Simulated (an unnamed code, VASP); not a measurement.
## Cross-check of ZrS2 between VASP and the unnamed code

Aim: how closely do two programs agree when they are given the same cell, functional and k mesh? The cell is taken from a series of runs on this material, whose earlier steps may have relaxed, scaled, displaced or heated it; both programs get it as it stands.

Calculated with the unnamed code; plane waves, with VASP 6.6.1 beside it; PBE.

## Step 1: The structure

Symmetry: P-3m1, No. 164, trigonal system. Conventional cell: a = 3.686 Å, b = 3.686 Å, c = 6.758 Å, α = 90.00°, β = 90.00°, γ = 120.00°. Nearest to Zr lie 6 S at 2.57 Å. S has 3 Zr at 2.57 Å nearest. Farther neighbours and most contacts between anions are not listed.

## Step 2: unnamed code: relaxation of cell and atoms, PBE

The unnamed code runs on its default PAW (the set named soft_2) files.

The relaxed volume is the usual yardstick between codes: in a stiff, nearly cubic crystal its relative difference is about their pressure difference at one cell divided by the bulk modulus.

The input, input.yaml:

```yaml
crystal:
  lattice:
    - [3.6855567134, 0.0, 0.0]
    - [-1.8427783567, 3.1917857409, 0.0]
    - [0.0, 0.0, 6.7579650487]
  atoms:
    - { symbol: Zr, position: [0.0, 0.0, 0.0] }
    - { symbol: S, position: [0.6666666667, 0.3333333333, 0.7857230987] }
    - { symbol: S, position: [0.3333333333, 0.6666666667, 0.2142769013] }
kpoints:
  mp_grid: { grid: [9, 9, 4] }
hamiltonian:
  xc: pbe
scf:
  occupations: { method: gaussian, width: 0.02 }
output:
  forces: true
  stress: true
  eigenvalues: true
relax:
  adjacent_minimum: "off"
  f_tol: 0.005
  max_steps: 80
  cell: { stress_tol: 0.05 }
```

Started as:

```sh
> dft run input.yaml --threads 8 --pin off --max-ram 14336MiB --backend cpu --events-out ev --progress --plain --runs-dir out
```

Numbers of over 12 decimals in the logs are rounded to 6 here.

The log of the run:

```text
Engine: dft, x86_64-unknown-linux-gnu
Pseudopotentials: kind: paw
Pseudopotential: Zr, paw, valence charge 12, recommended cutoff 420 eV (normal), Zr.paw
Pseudopotential: S, paw, valence charge 6, recommended cutoff 420 eV (normal), S.paw
Functional definition: PBE
  parameter kappa = 0.804
  parameter beta = 0.066725
  exchange = pbe_x(kappa = kappa, mu = beta*pi^2/3)
  correlation = pbe_c(beta = beta)
Crystal: 3 atoms, lattice volume = 79.497 Å³
Basis set: ecut = 420 eV, 1547 PW (Γ), exchange–correlation on 50×50×96 points (8 copies of the dense FFT grid, shifted against one another)
Bands: 16, of which v1, the nominal top of the filled ones, is band 12 counted from 1 (11 counted from 0)
Symmetry: 12 space group operations
Space group: P-3m1 (ITA 164), of the structure as read, at distance tolerance 4.3e-5 Å
k-points: 43 of 324
Non-local potential: Zr, projectors of the file, l = 0: 3, l = 1: 2, l = 2: 2, l = 3: 2
Non-local potential: S, projectors of the file, l = 0: 2, l = 1: 2, l = 2: 2
PAW form: soft (Blöchl's): semilocal exchange-correlation on the pseudo side does not see the compensation charge
PAW one-centre angular grid: Zr, 590 points (default); XC on 64 Gauss nodes
PAW one-centre angular grid: S, 110 points (default); XC on 64 Gauss nodes
Initial density: superposition of atomic densities (neutral atoms: chi_scale 0, normalization atom), corrected by the library's trained network
Initial wavefunctions: pseudopotential atomic-orbital guess
Functional: x = pbe(κ = 0.804, μ = 0.219515), c = pbe(β = 0.066725)
SCF iter   1: F=—  HF=-5992.653515 eV  |F-HF|=—  |Δ(HF+E_count)|=         —  Δρ=1.23e-3  dr2=1.11e-3  ethr=1.77e-3  ⟨swp⟩=6.1  Hψ=3981  notcnv=0
preconditioner: auto → Resta (q_TF=auto, 2.235 Å⁻¹)  ε∞=5.7  [insulator: Δε(μ)=1.158 eV  Ē_g=7.695 eV  σ=0.020 eV  W_gap=1.00  n_scr=22 (ndim 8)  ℏωp=16.7 eV  f_vac=0.148  D(μ)=0.00/eV (n_scr^D=0)  ε∞_Penn≈5.7]
SCF iter   2: F=—  HF=-5992.652902 eV  |F-HF|=—  |Δ(HF+E_count)|=   6.13e-4  Δρ=6.85e-4  dr2=2.61e-4  ethr=4.63e-6  ⟨swp⟩=2.2  Hψ=1491  notcnv=0
SCF iter   3: F=—  HF=-5992.653123 eV  |F-HF|=—  |Δ(HF+E_count)|=   2.21e-4  Δρ=1.93e-4  dr2=1.01e-4  ethr=1.09e-6  ⟨swp⟩=2.1  Hψ=1019  notcnv=0
SCF iter   4: F=—  HF=-5992.653131 eV  |F-HF|=—  |Δ(HF+E_count)|=   8.53e-6  Δρ=6.00e-5  dr2=1.02e-5  ethr=4.23e-7  ⟨swp⟩=2.3  Hψ=869  notcnv=0
SCF iter   5: F=—  HF=-5992.653115 eV  |F-HF|=—  |Δ(HF+E_count)|=   1.61e-5  Δρ=2.62e-5  dr2=8.50e-7  ethr=4.24e-8  ⟨swp⟩=2.0  Hψ=947  notcnv=0
SCF iter   6: F=-5992.653117 eV  HF=-5992.653117 eV  |F-HF|=1.98e-8  |Δ(HF+E_count)|=   1.29e-6  Δρ=8.12e-6  dr2=9.64e-8  ethr=4.17e-10  ⟨swp⟩=3.9  Hψ=2912  notcnv=0
SCF 1 converged in 6 iterations: F = -5992.653117 eV  dr2 = 9.64e-8
  greatest PAW one-centre occupation: 0.995 electrons in one spin orbital (limit 2), on the Zr atom at site 0 (counted from 0), in its partial waves of l = 0
relax step   1: F+E_penalty+E_count = -5992.65311652 eV  Δ(F+E_penalty+E_count) = +0.000e0 eV  max|allowed force component| = 7.852e-4 eV/Å  Δτ_max = 0.0000 Å  P = +0.004 GPa  Ω = 79.497 Å³  (6 SCF iters, dr2 threshold 1.00e-7 eV, accepted)
Initial density: handed on by an earlier stage of this run
Initial wavefunctions: pseudopotential atomic-orbital guess (no wavefunctions were taken with the density)
iter 1 solved again at ethr=1.02e-7 eV; its pass at ethr=3.10e-3 eV (dr2=2.44e-5 eV) is discarded
SCF iter   1: F=—  HF=-5992.653139 eV  |F-HF|=—  |Δ(HF+E_count)|=         —  Δρ=8.11e-6  dr2=9.45e-8  ethr=1.02e-7  ⟨swp⟩=3.0  Hψ=6045  notcnv=0
preconditioner: auto → Resta (q_TF=auto, 2.235 Å⁻¹)  ε∞=5.7  [insulator: Δε(μ)=1.161 eV  Ē_g=7.693 eV  σ=0.020 eV  W_gap=1.00  n_scr=22 (ndim 8)  ℏωp=16.7 eV  f_vac=0.148  D(μ)=0.00/eV (n_scr^D=0)  ε∞_Penn≈5.7]
SCF iter   2: F=—  HF=-5992.653117 eV  |F-HF|=—  |Δ(HF+E_count)|=   2.23e-5  Δρ=4.44e-6  dr2=2.05e-8  ethr=3.94e-10  ⟨swp⟩=2.0  Hψ=976  notcnv=0
SCF iter   3: F=—  HF=-5992.653117 eV  |F-HF|=—  |Δ(HF+E_count)|=   1.28e-8  Δρ=1.92e-6  dr2=5.00e-9  ethr=8.55e-11  ⟨swp⟩=2.1  Hψ=959  notcnv=0
SCF iter   4: F=—  HF=-5992.653117 eV  |F-HF|=—  |Δ(HF+E_count)|=   4.67e-9  Δρ=5.52e-7  dr2=6.92e-10  ethr=2.08e-11  ⟨swp⟩=2.1  Hψ=956  notcnv=0
SCF iter   5: F=-5992.653117 eV  HF=-5992.653117 eV  |F-HF|=3.27e-11  |Δ(HF+E_count)|=  6.97e-10  Δρ=1.31e-7  dr2=2.61e-11  ethr=1.00e-12  ⟨swp⟩=5.3  Hψ=3641  notcnv=0
SCF 2 converged in 5 iterations: F = -5992.653117 eV  dr2 = 2.61e-11
relax step   2: F+E_penalty+E_count = -5992.65311656 eV  Δ(F+E_penalty+E_count) = -4.615e-8 eV  max|allowed force component| = 8.466e-4 eV/Å  Δτ_max = 0.0000 Å  P = +0.004 GPa  Ω = 79.497 Å³  stress off target by 9.28e-3 GPa  SCF on the basis re-selected at this cell (its energy is not comparable with the rows above)  (5 SCF iters)
basis re-selected at this cell: Δ(F+E_penalty+E_count) = -4.615e-8 eV, ΔP = +0.001 GPa vs the last step (what re-selecting the basis moved, of the pressure what is left beyond the Pulay correction that the steps carried, after the strain that the cell walked since its last selection, with what the two solves' SCF thresholds leave and, on support functions, any second-order correction that the steps lacked; it is no m [...]
SCF converged after 5 iterations
Free energy (F): -5992.653117 eV
Harris-Foulkes:  -5992.653117 eV  (|F-HF|=3.27e-11)
Internal energy: -5992.653117 eV  (E = F + TS)
E sigma→0 (E₀):  -5992.653117 eV
Fermi energy:    5.589392 eV
--- Per-component energies (eV) ---
  E_band       = -210.509071
  E_kinetic    = 545.625548
  E_local      = -1710.212593  (includes V_loc(G=0)·N_el)
  E_nonlocal   = 134.498890
  E_hartree    = 637.544604
  E_xc         = -356.451810
  E_vxc        = -366.369520  (∫ρ·V_xc dr)
  E_paw        = -4153.774656  (= ΣΔE_a)
  E_vpaw       = -89.140762  (= ΣTr[D̂ρ^β])
  E_aug_tail   = 0.000027  (compensation charges beyond the density's cutoff)
  E_ewald      = -1089.883127
  E_smearing   = -0.000000  (= −TS)
  E_closure    = 0.000000  (closes the sum)
  Σ components = -5992.653117   (vs F -5992.653117, Δ=0.00e0)
--- Forces (eV/Å), atoms counted from 1 ---
  atom   1  Zr     0.00000000    -0.00000000     0.00000000
  atom   2  S      0.00000000    -0.00000000    -0.00084664
  atom   3  S      0.00000000     0.00000000     0.00084664
  max |Σ_I F_I| component: 2.78e-17 eV/Å
--- Stress (GPa, compression-positive) ---
        0.001716       0.000000       0.000000
        0.000000       0.001716      -0.000000
        0.000000      -0.000000       0.009285
  P = ⅓ Tr σ = 0.0042 GPa (0.042 kbar)
--- Band table (eV; the first three rows and the last of 43) ---
  k-point 0: bands = [... 8 lower, 2.3976, 4.6121, 5.0090, 5.0090, 6.6953, 6.6953, 7.5127, 10.1883]
  k-point 1: bands = [... 8 lower, 2.4003, 4.2320, 4.9981, 4.9981, 6.6924, 6.6924, 7.6694, 10.2278]
  k-point 2: bands = [... 8 lower, 2.4031, 3.8550, 4.9872, 4.9872, 6.6895, 6.6895, 7.7819, 10.2679]
  k-point 42: bands = [... 8 lower, 2.0014, 3.2826, 3.2826, 3.4222, 7.4036, 8.1009, 8.1009, 10.4454]
--- Relaxed structure (1 steps of the walk, 1 accepted, 1 SCFs on fresh bases) ---
  F+E_penalty+E_count = -5992.65311656 eV   max|allowed force component| = 8.466e-4 eV/Å   (the final SCF, on the basis selected at the relaxed cell)
  cell:  # Å, volume = 79.4974 Å³
    - [3.685557, 0.0, 0.0]
    - [-1.842778, 3.191786, 0.0]
    - [0.0, 0.0, 6.7579650487]
  atoms:
    - { symbol: Zr, position: [0.0, 0.0, 0.0] }
    - { symbol: S, position: [0.666667, 0.333333, 0.7857230987] }
    - { symbol: S, position: [0.333333, 0.666667, 0.214277] }
```

Elapsed: 0.6 s, on 8 threads of AMD EPYC 9R45 (Zen 5), shared host; peak memory 0.53 GiB.

## Step 3: VASP: relaxation of cell and atoms, PBE

The same cell, functional, mesh and smearing now go to VASP, with its own data sets.

Lines of VASP's logs that name or quote its potential files are left out.

The input, INCAR:

```
SYSTEM = ZrS2
PREC = Accurate
ENCUT = 500
EDIFF = 1E-07
NELM = 120
ISMEAR = 0
SIGMA = 0.02
LREAL = .FALSE.
ALGO = Normal
GGA = PE
NBANDS = 18
LASPH = .TRUE.
LORBIT = 11
LWAVE = .FALSE.
LCHARG = .FALSE.
ISIF = 3
IBRION = 2
NSW = 80
EDIFFG = -0.005
GGA_COMPAT = .FALSE.
NELMIN = 4
EFERMI = MIDGAP
KPAR = 2
```

The input, POSCAR:

```
ZrS2
1.0
    3.6855570000      0.0000000000      0.0000000000
   -1.8427780000      3.1917860000      0.0000000000
    0.0000000000      0.0000000000      6.7579650000
Zr S
1 2
Direct
    0.0000000000      0.0000000000      0.0000000000
    0.6666665380      0.3333334378      0.7857230690
    0.3333331907      0.6666665622      0.2142769310
```

The input, KPOINTS:

```
Automatic mesh
0
Gamma
9 9 4
0 0 0
```

The projector-augmented-wave data sets are Zr_sv and S (PBE family, release 64).

Started as:

```sh
> mpirun -np 2 vasp_std
```

The log of the run:

```text
[banner, memory and clock lines left out]
running    2 mpi-ranks, on    1 nodes
 distrk:  each k-point on    1 cores,    2 groups
 distr:  one band on    1 cores,    1 groups

 POSCAR found type information on POSCAR ZrS
 POSCAR found :  2 types and       3 ions
 LDA part: xc-table for (Slater+PW92), standard interpolation
 POSCAR, INCAR and KPOINTS ok, starting setup
 FFT: planning ... GRIDC
 FFT: planning ... GRID_SOFT
 FFT: planning ... GRID
 WAVECAR not read
 entering main loop
       N       E                     dE             d eps       ncg     rms          rms(c)
DAV:   1     0.172205830132E+03    0.17221E+03   -0.11461E+04  1548   0.117E+03
DAV:   2    -0.127931248205E+02   -0.18500E+03   -0.18112E+03  1982   0.280E+02
DAV:   3    -0.233891245484E+02   -0.10596E+02   -0.10557E+02  2600   0.630E+01
DAV:   4    -0.236279299776E+02   -0.23881E+00   -0.23860E+00  2248   0.843E+00
DAV:   5    -0.236350670998E+02   -0.71371E-02   -0.71356E-02  2382   0.120E+00    0.156E+01
DAV:   6    -0.214891892983E+02    0.21459E+01   -0.68229E+00  1740   0.148E+01    0.765E+00
DAV:   7    -0.214384723196E+02    0.50717E-01   -0.60043E-01  2394   0.426E+00    0.379E+00
DAV:   8    -0.214416912905E+02   -0.32190E-02   -0.91498E-02  1918   0.189E+00    0.517E-01
DAV:   9    -0.214418790890E+02   -0.18780E-03   -0.12159E-02  1948   0.672E-01    0.522E-01
DAV:  10    -0.214420853587E+02   -0.20627E-03   -0.15412E-03  1920   0.270E-01    0.164E-01
DAV:  11    -0.214421385381E+02   -0.53179E-04   -0.15932E-04  1908   0.804E-02    0.591E-02
DAV:  12    -0.214421743347E+02   -0.35797E-04   -0.76208E-05  1678   0.552E-02    0.349E-02
DAV:  13    -0.214421767289E+02   -0.23942E-05   -0.19181E-06  2322   0.877E-03    0.149E-02
DAV:  14    -0.214421781110E+02   -0.13821E-05   -0.28278E-06  1718   0.121E-02    0.119E-03
DAV:  15    -0.214421781293E+02   -0.18247E-07   -0.11323E-07  1540   0.210E-03
   1 F= -.21442178E+02 E0= -.21442178E+02  d E =-.214422E+02
[...]
2 F= -.21442192E+02 E0= -.21442192E+02  d E =-.139251E-04
[...]
3 F= -.21442193E+02 E0= -.21442193E+02  d E =-.151034E-04
 curvature:  -0.70 expect dE=-0.119E-04 dE for cont linesearch -0.556E-09
 trial: gam= 0.81514 g(F)=  0.106E-04 g(S)=  0.655E-05 ort =-0.130E-06 (trialstep = 0.737E+00)
 search vector abs. value=  0.310E-04
 bond charge predicted
       N       E                     dE             d eps       ncg     rms          rms(c)
DAV:   1    -0.214421989046E+02   -0.56873E-05   -0.80320E-04  1582   0.161E-01    0.202E-02
DAV:   2    -0.214422005618E+02   -0.16572E-05   -0.37665E-05  2122   0.345E-02    0.808E-03
DAV:   3    -0.214422001813E+02    0.38053E-06   -0.74756E-07  2036   0.562E-03    0.559E-03
DAV:   4    -0.214421999241E+02    0.25714E-06   -0.30699E-07  1634   0.366E-03    0.111E-03
DAV:   5    -0.214421998701E+02    0.54035E-07   -0.33134E-08   970   0.124E-03
   4 F= -.21442200E+02 E0= -.21442200E+02  d E =-.663741E-05
 trial-energy change:   -0.000007  1 .order   -0.000007   -0.000013   -0.000001
 step:   0.8367(harm=  0.8367)  dis= 0.00070  next Energy=   -21.442200 (dE=-0.712E-05)
 reached required accuracy - stopping structural energy minimisation
```

OUTCAR, selected parts (step 3):

```text
ion  position               nearest neighbor table
   1  0.000  0.000  0.000-   3 2.57   2 2.57   2 2.57   3 2.57   3 2.57   2 2.57
   2  0.667  0.333  0.786-   1 2.57   1 2.57   1 2.57
   3  0.333  0.667  0.214-   1 2.57   1 2.57   1 2.57

  LATTYP: Found a hexagonal cell.
 ALAT       =     3.6855570000
 C/A-ratio  =     1.8336346446

 Subroutine GETGRP returns: Found 12 space group operations
 (whereof 12 operations were pure point group operations)

The static configuration has the point symmetry D_3d.

 Found     43 irreducible k-points:

   k-points           NKPTS =     43   k-points in BZ     NKDIM =     43   number of bands    NBANDS=     18

   dimension x,y,z NGX =    28 NGY =   28 NGZ =   50
   dimension x,y,z NGXF=    56 NGYF=   56 NGZF=  100

   ENCUT  =  500.0 eV  36.75 Ry    6.06 a.u.   6.72  6.72 12.32*2*pi/ulx,y,z

   NELECT =      24.0000    total number of electrons

 k-points in reciprocal lattice and weights: Automatic mesh
   0.00000000  0.00000000  0.00000000       0.003
   0.11111111  0.00000000  0.00000000       0.019
   0.22222222  0.00000000  0.00000000       0.019
   0.33333333  0.00000000  0.00000000       0.019
   0.44444444  0.00000000  0.00000000       0.019
   0.11111111  0.11111111  0.00000000       0.019
   0.22222222  0.11111111  0.00000000       0.037
   0.33333333  0.11111111  0.00000000       0.037
   0.44444444  0.11111111  0.00000000       0.019
[...]
0.33333333  0.22222222  0.50000000       0.037
   0.33333333  0.33333333  0.50000000       0.006

 average (electrostatic) potential at core
       1 -80.9347       2 -87.3454       3 -87.3454

 E-fermi :   3.5206

 k-point     1 :       0.0000    0.0000    0.0000
  band No.  band energies     occupation
    ...
      8       0.3393      2.00000
      9       0.3393      2.00000
     10       2.5420      2.00000
     11       2.9451      2.00000
     12       2.9451      2.00000
     13       4.6347      0.00000
     14       4.6347      0.00000
     15       5.4385      0.00000
     16       8.1254      0.00000
     17       8.1254      0.00000
    ...

 k-point     2 :       0.1111    0.0000    0.0000
  band No.  band energies     occupation
    ...
      8       0.1549      2.00000
      9       0.4128      2.00000
     10       2.1954      2.00000
     11       2.6275      2.00000
     12       2.7098      2.00000
     13       4.7165      0.00000
     14       5.0248      0.00000
     15       5.5906      0.00000
     16       7.7005      0.00000
     17       8.0597      0.00000
    ...

 k-point     3 :       0.2222    0.0000    0.0000
  band No.  band energies     occupation
    ...
      8      -0.0559      2.00000
      9       0.5638      2.00000
     10       0.9481      2.00000
     11       2.1768      2.00000
     12       2.7017      2.00000
     13       4.5609      0.00000
     14       5.6435      0.00000
     15       5.9738      0.00000
     16       7.6263      0.00000
     17       8.0590      0.00000
    ...

  Total        0.0034266      0.0034266     -0.0135259      0.0000000      0.0000000      0.0000000
  in kB        0.0691207      0.0691207     -0.2728376      0.0000000      0.0000000      0.0000000
  external PRESSURE =      -0.0448654 kB  Pullay stress =       0.0000000 kB

  energy-cutoff  :      500.00
  volume of cell :       79.43
      direct lattice vectors                 reciprocal lattice vectors
     3.683632185 -0.000000000  0.000000000     0.271471187  0.156733920 -0.000000000
    -1.841815593  3.190119061 -0.000000000     0.000000000  0.313467924  0.000000000
     0.000000000 -0.000000000  6.759101488    -0.000000000  0.000000000  0.147948659

 POSITION                                       TOTAL-FORCE (eV/Angst)
 -----------------------------------------------------------------------------------
      0.00000     -0.00000      6.75910        -0.000000      0.000000      0.000000
      1.84182      1.06337      5.30960         0.000000     -0.000000     -0.002776
     -0.00000      2.12675      1.44950        -0.000000      0.000000      0.002776
 -----------------------------------------------------------------------------------
    total drift:                                0.000517     -0.000000      0.000000

  FREE ENERGIE OF THE ION-ELECTRON SYSTEM (eV)
  ---------------------------------------------------
  free  energy   TOTEN  =       -21.4421998701 eV

  energy  without entropy=      -21.4421998701  energy(sigma->0) =      -21.44219987

 reached required accuracy - stopping structural energy minimisation

 total charge
# of ion       s       p       d       tot
------------------------------------------
    1        2.171   6.021   1.422   9.614
    2        1.344   2.412   0.000   3.756
    3        1.344   2.412   0.000   3.756
--------------------------------------------------
tot          4.858  10.845   1.422  17.125

[... 3 further parts left out ...]
```

## Step 4: Comparison

Known differences besides the potentials themselves: the cutoff is 420 eV in the unnamed code and 500 eV in VASP; the unnamed code adds a Pulay correction to the stress that steers its cell, VASP none. Total energies have different zeros and are not compared.

The two programs side by side:

```tsv
quantity	unnamed code	VASP	difference
volume (Å³)	79.50	79.43	+0.09 %
edge a after relaxation, in the typed setting (Å)	3.686	3.684	+0.05 %
edge c after relaxation, in the typed setting (Å)	6.758	6.759	-0.02 %
```

## Step 5: What came out

* difference in volume (relaxation of cell and atoms, PBE): 0.088 %

**Reading.** The difference in volume is 0.088 % (relaxation of cell and atoms, PBE), within the 1.2 % picked in this series as the mark of a large difference, as far as the stopping tolerances let one tell. How closely two codes agree says nothing of how well the functional describes the real material.

[Lines on the potential files, build, host, timing and source positions are cut from VASP's logs without a mark.]

[Logs are printed without paths, hosts, clocks, repeated set-up lines and the standing remarks that a program may print on its own settings, such as how far it seeks lower states.]

[Hosts, paths, dates, database ids (printed as entryN), source tags and the programs' standing remarks are cut or masked in the printed files.]

[VASP runs that did not converge can be left out without a line of their own.]
